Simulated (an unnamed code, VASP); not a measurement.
**H15C19 (amorphous poly(p-phenylene) at 300 K) in two plane-wave programs**

One calculation is typed for both programs; each brings its own data sets. How far apart do they land? Of the first pair: The structure shown is the start of the unnamed-code relaxation below; VASP solves that cell, so the two are compared at the walk's first step.

Main program and level: unnamed code; plane waves, with VASP 6.6.1 beside it; PBE with D3(BJ).

### 1. Starting point

The cell holds 136 atoms: 76 C and 60 H. Its edges and angles: a = 11.686 Å, b = 10.538 Å, c = 11.297 Å, α = 90.9°, β = 91.1°, γ = 91.3°. As first built, before any earlier steps moved the atoms or strained the cell (in the runner's words): 2 poly(p-phenylene) chains of 6 units placed at random, at 1.2 g/cm^3; overlaps pushed apart, then 20 ps at 800 K with MMFF94 bonds, angles, torsions, charges and radii (Halgren, J. Comput. Chem. 17, 490 (1996)) in harmonic and 12-6 forms; charges of ions scaled by 0.8. Snapshot after 30 ps at 300 K and fixed volume.

### 2. The unnamed code: relaxation, PBE with D3(BJ)

The unnamed code runs on its default PAW (the set named soft_2) files.

The two programs are compared at the cell with which this relaxation starts, whose forces are those of its first step.

Contents of input.yaml:

```yaml
crystal:
  lattice:
    - [11.68532, -0.12268, -0.10985]
    - [-0.12268, 10.53702, -0.08317]
    - [-0.10985, -0.08317, 11.29585]
  atoms:
    - { symbol: C, position: [0.42116, 0.7841, 0.82252] }
    - { symbol: C, position: [0.3432, 0.89412, 0.84713] }
    - { symbol: C, position: [0.28603, 0.9047, 0.95612] }
    - { symbol: C, position: [0.21299, 0.00579, 0.97946] }
    - { symbol: C, position: [0.19394, 0.10143, 0.89438] }
    - { symbol: C, position: [0.2516, 0.09076, 0.78545] }
    - { symbol: C, position: [0.3244, 0.98931, 0.76243] }
    - { symbol: C, position: [0.10889, 0.20204, 0.9156] }
    - { symbol: C, position: [0.08193, 0.24268, 0.03205] }
    - { symbol: C, position: [0.98838, 0.32039, 0.05273] }
    - { symbol: C, position: [0.91562, 0.35971, 0.95844] }
    - { symbol: C, position: [0.95081, 0.33139, 0.84166] }
    - { symbol: C, position: [0.0453, 0.25479, 0.82074] }
    - { symbol: C, position: [0.8014, 0.4137, 0.98209] }
    - { symbol: C, position: [0.73509, 0.47648, 0.89509] }
    - { symbol: C, position: [0.62184, 0.51146, 0.91701] }
    - { symbol: C, position: [0.57134, 0.48953, 0.02843] }
    - { symbol: C, position: [0.63893, 0.43169, 0.11685] }
    - { symbol: C, position: [0.75002, 0.39242, 0.093] }
    - { symbol: C, position: [0.45181, 0.52591, 0.05491] }
    - { symbol: C, position: [0.4295, 0.60042, 0.15699] }
    - { symbol: C, position: [0.31829, 0.64042, 0.18033] }
    - { symbol: C, position: [0.22393, 0.60613, 0.10446] }
    - { symbol: C, position: [0.24588, 0.5254, 0.00583] }
    - { symbol: C, position: [0.35753, 0.48716, 0.98103] }
    - { symbol: C, position: [0.10889, 0.66129, 0.12303] }
    - { symbol: C, position: [0.02846, 0.66899, 0.02775] }
    - { symbol: C, position: [0.92461, 0.73136, 0.04095] }
    - { symbol: C, position: [0.89762, 0.79355, 0.14872] }
    - { symbol: C, position: [0.97575, 0.7824, 0.24565] }
[... 100 atom lines left out ...]
    - { symbol: H, position: [0.91145, 0.28392, 0.34027] }
    - { symbol: H, position: [0.73957, 0.20984, 0.66945] }
    - { symbol: H, position: [0.62353, 0.40325, 0.64218] }
    - { symbol: H, position: [0.86116, 0.0296, 0.47724] }
    - { symbol: H, position: [0.91159, 0.08885, 0.61764] }
    - { symbol: H, position: [0.9897, 0.12539, 0.4861] }
kpoints:
  mp_grid: { grid: [1, 1, 1] }
hamiltonian:
  xc: pbe
  dispersion: d3bj
scf:
  occupations: { method: fixed }
output:
  forces: true
  eigenvalues: true
  stress: true
relax:
  f_tol: 0.05
  max_steps: 70
```

Run with:

```sh
dft run input.yaml --threads 4 --pin off --max-ram 8192MiB --backend cpu --events-out ev --progress --plain --runs-dir out
```

Numbers of over 12 decimals in the logs are rounded to 6 here.

What it wrote:

```text
Warning: output.stress: scf.convergence.dr2_threshold = 1e-7 eV (the SCF's general default) is looser than the 1.08e-8 eV advised for a printed stress (1e-10 eV for each atom of the cell: 136, of which 108 are counted). What an SCF threshold leaves in a stress goes as its square root, and in the free energy as the threshold itself, and one threshold admits the most on a small cell: [figures from the program's tests c [...]
Engine: dft, x86_64-unknown-linux-gnu
Pseudopotentials: kind: paw
Pseudopotential: C, paw, valence charge 4, recommended cutoff 420 eV (normal), C.paw
Pseudopotential: H, paw, valence charge 1, recommended cutoff 420 eV (normal), H.paw
Functional definition: PBE
  parameter kappa = 0.804
  parameter beta = 0.066725
  exchange = pbe_x(kappa = kappa, mu = beta*pi^2/3)
  correlation = pbe_c(beta = beta)
Crystal: 136 atoms, lattice volume = 1390.460 Å³
Basis set: ecut = 420 eV, 27189 PW (Γ), exchange–correlation on 160×144×160 points (8 copies of the dense FFT grid, shifted against one another)
Bands: 318, of which v1, the nominal top of the filled ones, is band 182 counted from 1 (181 counted from 0)
Symmetry: 1 space group operations
Space group: P1 (ITA 1), of the structure as read, at distance tolerance 1.1e-4 Å
k-points: 1
Non-local potential: C, projectors of the file, l = 0: 2, l = 1: 2, l = 2: 1
Non-local potential: H, projectors of the file, l = 0: 2, l = 1: 1
PAW form: soft (Blöchl's): semilocal exchange-correlation on the pseudo side does not see the compensation charge
PAW one-centre angular grid: C, 110 points (default); XC on 64 Gauss nodes
PAW one-centre angular grid: H, 110 points (default); XC on 64 Gauss nodes
Initial density: superposition of atomic densities (neutral atoms: chi_scale 0, normalization atom), corrected by the library's trained network
Initial wavefunctions: pseudopotential atomic-orbital guess
Functional: x = pbe(κ = 0.804, μ = 0.219515), c = pbe(β = 0.066725)
SCF iter   1: F=—  HF=-20035.655926 eV  |F-HF|=—  |Δ(HF+E_count)|=         —  Δρ=3.12e-3  dr2=1.87e-1  ethr=1.77e-3  ⟨swp⟩=4.0  Hψ=1092  notcnv=0  defer=132
preconditioner: auto → Resta (q_TF=auto, 2.182 Å⁻¹)  ε∞=2.6  [insulator: Δε(μ)=2.649 eV  Ē_g=14.920 eV  n_scr=248 (ndim 8)  ℏωp=19.0 eV  f_vac=0.163  ε∞_Penn≈2.6]
SCF iter   2: F=—  HF=-20035.647671 eV  |F-HF|=—  |Δ(HF+E_count)|=   8.26e-3  Δρ=1.52e-3  dr2=3.40e-2  ethr=5.13e-5  ⟨swp⟩=3.0  Hψ=550  notcnv=0  defer=134
SCF iter   3: F=—  HF=-20035.657005 eV  |F-HF|=—  |Δ(HF+E_count)|=   9.33e-3  Δρ=5.86e-4  dr2=6.08e-3  ethr=9.35e-6  ⟨swp⟩=2.0  Hψ=308  notcnv=0  defer=134
SCF iter   4: F=—  HF=-20035.658338 eV  |F-HF|=—  |Δ(HF+E_count)|=   1.33e-3  Δρ=1.77e-4  dr2=7.48e-4  ethr=1.67e-6  ⟨swp⟩=2.0  Hψ=334  notcnv=0  defer=134
SCF iter   5: F=—  HF=-20035.658597 eV  |F-HF|=—  |Δ(HF+E_count)|=   2.59e-4  Δρ=7.22e-5  dr2=1.25e-4  ethr=2.05e-7  ⟨swp⟩=2.0  Hψ=299  notcnv=0  defer=134
SCF iter   6: F=-20035.658615 eV  HF=-20035.658613 eV  |F-HF|=1.92e-6  |Δ(HF+E_count)|=   1.56e-5  Δρ=2.84e-5  dr2=1.46e-5  ethr=1.72e-8  ⟨swp⟩=16.0  Hψ=2494  notcnv=0
SCF 1 converged in 6 iterations: F = -20035.658615 eV  dr2 = 1.46e-5
  greatest PAW one-centre occupation: 0.673 electrons in one spin orbital (limit 2), on the C atom at site 18 (counted from 0), in its partial waves of l = 0
relax step   1: F+E_penalty+E_count = -20035.65861456 eV  Δ(F+E_penalty+E_count) = +0.000e0 eV  max|allowed force component| = 3.574e-1 eV/Å  Δτ_max = 0.0000 Å  (6 SCF iters, dr2 threshold 6.25e-5 eV, accepted)
Initial density: handed on by an earlier stage of this run
Initial wavefunctions: those handed on with the density
iter 1 solved again at ethr=3.45e-4 eV; its pass at ethr=3.10e-3 eV (dr2=1.26e0 eV) is discarded
SCF iter   1: F=—  HF=-20036.423613 eV  |F-HF|=—  |Δ(HF+E_count)|=         —  Δρ=1.32e-2  dr2=1.29e0  ethr=3.45e-4  ⟨swp⟩=1.0  Hψ=1085  notcnv=0  defer=132
[...]
- { symbol: C, position: [0.979618, 0.780063, 0.243443] }
    - { symbol: C, position: [0.081439, 0.715420, 0.230977] }
    - { symbol: C, position: [0.797271, 0.866443, 0.156185] }
    - { symbol: C, position: [0.693148, 0.823777, 0.103710] }
    - { symbol: C, position: [0.595887, 0.897267, 0.108808] }
    - { symbol: C, position: [0.598008, 0.016723, 0.165363] }
    - { symbol: C, position: [0.701886, 0.059450, 0.217358] }
    - { symbol: C, position: [0.799613, 0.985797, 0.213260] }
    - { symbol: C, position: [0.491897, 0.094507, 0.170969] }
    - { symbol: H, position: [0.432865, 0.781387, 0.730799] }
    - { symbol: H, position: [0.381830, 0.704201, 0.859823] }
    - { symbol: H, position: [0.501682, 0.809392, 0.869410] }
    - { symbol: H, position: [0.293581, 0.838562, 0.023722] }
    - { symbol: H, position: [0.161868, 0.011559, 0.062671] }
    - { symbol: H, position: [0.233810, 0.166099, 0.720431] }
    - { symbol: H, position: [0.363018, 0.990846, 0.681082] }
    - { symbol: H, position: [0.129457, 0.214242, 0.106330] }
    - { symbol: H, position: [0.966021, 0.349552, 0.142921] }
    - { symbol: H, position: [0.894432, 0.360524, 0.767920] }
    - { symbol: H, position: [0.058882, 0.228958, 0.731581] }
    - { symbol: H, position: [0.769712, 0.496854, 0.810847] }
    - { symbol: H, position: [0.572360, 0.559562, 0.849391] }
    - { symbol: H, position: [0.600615, 0.414533, 0.202286] }
    - { symbol: H, position: [0.792853, 0.340548, 0.160000] }
    - { symbol: H, position: [0.500611, 0.632910, 0.213803] }
    - { symbol: H, position: [0.307917, 0.705164, 0.253366] }
    - { symbol: H, position: [0.177925, 0.493301, 0.947924] }
    - { symbol: H, position: [0.373051, 0.426691, 0.905256] }
    - { symbol: H, position: [0.051806, 0.629475, 0.940727] }
    - { symbol: H, position: [0.870021, 0.734997, 0.965363] }
    - { symbol: H, position: [0.959534, 0.821940, 0.329328] }
    - { symbol: H, position: [0.138083, 0.707069, 0.308119] }
    - { symbol: H, position: [0.688312, 0.730970, 0.059697] }
[...]
- { symbol: C, position: [0.598812, 0.153925, 0.880192] }
    - { symbol: C, position: [0.683422, 0.058559, 0.838417] }
    - { symbol: C, position: [0.793298, 0.051209, 0.888913] }
    - { symbol: C, position: [0.871872, 0.964772, 0.846537] }
    - { symbol: C, position: [0.843005, 0.880554, 0.752608] }
    - { symbol: C, position: [0.732084, 0.887252, 0.702744] }
    - { symbol: C, position: [0.654642, 0.974540, 0.744629] }
    - { symbol: C, position: [0.924151, 0.786443, 0.707748] }
    - { symbol: C, position: [0.883100, 0.672346, 0.654598] }
    - { symbol: C, position: [0.957086, 0.582463, 0.611204] }
    - { symbol: C, position: [0.076376, 0.601374, 0.619722] }
    - { symbol: C, position: [0.118025, 0.714591, 0.673666] }
    - { symbol: C, position: [0.043601, 0.805426, 0.716200] }
    - { symbol: C, position: [0.151198, 0.500204, 0.576584] }
    - { symbol: C, position: [0.249073, 0.464316, 0.640691] }
[...]
- { symbol: C, position: [0.454342, 0.694440, 0.489989] }
    - { symbol: C, position: [0.694847, 0.459626, 0.472987] }
    - { symbol: C, position: [0.777434, 0.424462, 0.390652] }
    - { symbol: C, position: [0.840829, 0.315324, 0.405629] }
    - { symbol: C, position: [0.826572, 0.237691, 0.504190] }
    - { symbol: C, position: [0.745228, 0.273562, 0.587177] }
    - { symbol: C, position: [0.680386, 0.381690, 0.571707] }
    - { symbol: C, position: [0.895508, 0.120365, 0.520686] }
[...]
- { symbol: H, position: [0.366953, 0.695612, 0.522147] }
    - { symbol: H, position: [0.791484, 0.483438, 0.313673] }
    - { symbol: H, position: [0.904207, 0.290068, 0.340024] }
    - { symbol: H, position: [0.733723, 0.216040, 0.665635] }
    - { symbol: H, position: [0.619672, 0.408277, 0.639426] }
    - { symbol: H, position: [0.853903, 0.037831, 0.475519] }
    - { symbol: H, position: [0.904202, 0.096369, 0.614461] }
    - { symbol: H, position: [0.981364, 0.132361, 0.484042] }
```

The job ended after 24 s (4 threads of Intel Xeon Platinum 8559C (Emerald Rapids), shared host; peak memory 1.6 GiB).

### 3. VASP: single point, PBE with D3(BJ), start cell, pair 1

The same cell, functional and mesh now go to VASP, with its own data sets.

Lines of VASP's logs that name or quote its potential files are left out.

Contents of INCAR:

```
SYSTEM = H15C19
PREC = Accurate
ENCUT = 520
EDIFF = 1E-06
NELM = 120
ISMEAR = 0
SIGMA = 0.01
LREAL = Auto
ALGO = Normal
GGA = PE
IVDW = 12
NBANDS = 277
LORBIT = 11
LWAVE = .FALSE.
LCHARG = .FALSE.
ISIF = 2
LASPH = .TRUE.
GGA_COMPAT = .FALSE.
EFERMI = MIDGAP
```

Contents of POSCAR:

```
H15C19
1.0
   11.6853200000     -0.1226800000     -0.1098500000
   -0.1226800000     10.5370200000     -0.0831700000
   -0.1098500000     -0.0831700000     11.2958500000
C H
76 60
Direct
    0.4211564037      0.7840999227      0.8225213350
    0.3432039501      0.8941199834      0.8471310183
    0.2860270639      0.9046969751      0.9561178415
    0.2129941021      0.0057883671      0.9794640351
    0.1939434065      0.1014307893      0.8943763136
    0.2515990301      0.0907554278      0.7854465385
    0.3244003623      0.9893128132      0.7624319132
    0.1088857542      0.2020408467      0.9155986347
    0.0819311854      0.2426792928      0.0320457316
    0.9883766594      0.3203884520      0.0527290893
    0.9156200722      0.3597071799      0.9584402866
    0.9508093488      0.3313884256      0.8416637953
    0.0452975121      0.2547891267      0.8207409574
    0.8014017305      0.4137029627      0.9820900291
    0.7350915947      0.4764843855      0.8950879321
    0.6218383185      0.5114591353      0.9170135046
    0.5713389581      0.4895270808      0.0284330574
    0.6389294540      0.4316877122      0.1168473260
    0.7500229680      0.3924209813      0.0930012063
    0.4518105040      0.5259072389      0.0549114134
    0.4294965661      0.6004209314      0.1569883813
    0.3182862560      0.6404226006      0.1803341663
    0.2239335253      0.6061258726      0.1044640808
    0.2458808167      0.5253998940      0.0058258136
    0.3575282172      0.4871637336      0.9810321386
    0.1088923384      0.6612867355      0.1230328874
    0.0284562626      0.6689936081      0.0277505561
    0.9246064021      0.7313582726      0.0409526579
    0.8976211081      0.7935534987      0.1487186465
    0.9757515818      0.7823973150      0.2456528987
[... 100 atom lines left out ...]
    0.9114521886      0.2839244110      0.3402698350
    0.7395674540      0.2098418906      0.6694488715
    0.6235270626      0.4032453332      0.6421767607
    0.8611622907      0.0296041630      0.4772426029
    0.9115922665      0.0888489305      0.6176363865
    0.9897017259      0.1253908411      0.4861030813
```

Contents of KPOINTS:

```
Automatic mesh
0
Gamma
1 1 1
0 0 0
```

Potentials, in the order of the species: C and H (PBE family, release 64).

Run with:

```sh
export OMP_NUM_THREADS=3
mpirun -np 1 vasp_gam
```

What it wrote:

```text
[banner, memory and clock lines left out]
running    1 mpi-ranks, on    1 nodes
[...]
Offloading initialized ...    1 GPUs detected
[...]
LDA part: xc-table for (Slater+PW92), standard interpolation
 POSCAR, INCAR and KPOINTS ok, starting setup
[...]
entering main loop
       N       E                     dE             d eps       ncg     rms          rms(c)
DAV:   1     0.243562460258E+04    0.24356E+04   -0.18734E+05   562   0.122E+03
DAV:   2    -0.679375110548E+03   -0.31150E+04   -0.29239E+04   687   0.283E+02
DAV:   3    -0.974043854279E+03   -0.29467E+03   -0.29102E+03   692   0.875E+01
DAV:   4    -0.981977980453E+03   -0.79341E+01   -0.79051E+01   684   0.162E+01
[...]
DAV:  15    -0.905853685053E+03    0.78127E-05   -0.50704E-05   668   0.178E-02    0.969E-03
DAV:  16    -0.905853683017E+03    0.20360E-05   -0.16602E-05   684   0.117E-02    0.531E-03
DAV:  17    -0.905853683427E+03   -0.40967E-06   -0.54530E-06   724   0.805E-03
   1 F= -.91601947E+03 E0= -.91601947E+03  d E =0.000000E+00
```

OUTCAR, selected parts (step 3):

```text
  FREE ENERGIE OF THE ION-ELECTRON SYSTEM (eV)
  ---------------------------------------------------
  free  energy   TOTEN  =      -916.0194669678 eV

  energy  without entropy=     -916.0194669678  energy(sigma->0) =     -916.01946697
```

The run ends at a pressure of -3.80 GPa, with forces up to 0.34 eV/Å.

[end of part 1 of 2]

[Lines on the potential files, build, host, timing and source positions are cut from VASP's logs without a mark.]

[Logs are printed without paths, hosts, clocks, repeated set-up lines and the standing remarks that a program may print on its own settings, such as how far it seeks lower states.]

[Hosts, paths, dates, database ids (printed as entryN), source tags and the programs' standing remarks are cut or masked in the printed files.]

[VASP runs that did not converge can be left out without a line of their own.]

[The MMFF94 radii named for the starting cell were scaled by 0.96; in molecules described by MMFF94, hydrogen bound to N, O or S took a small fixed 12-6 site in their place.]
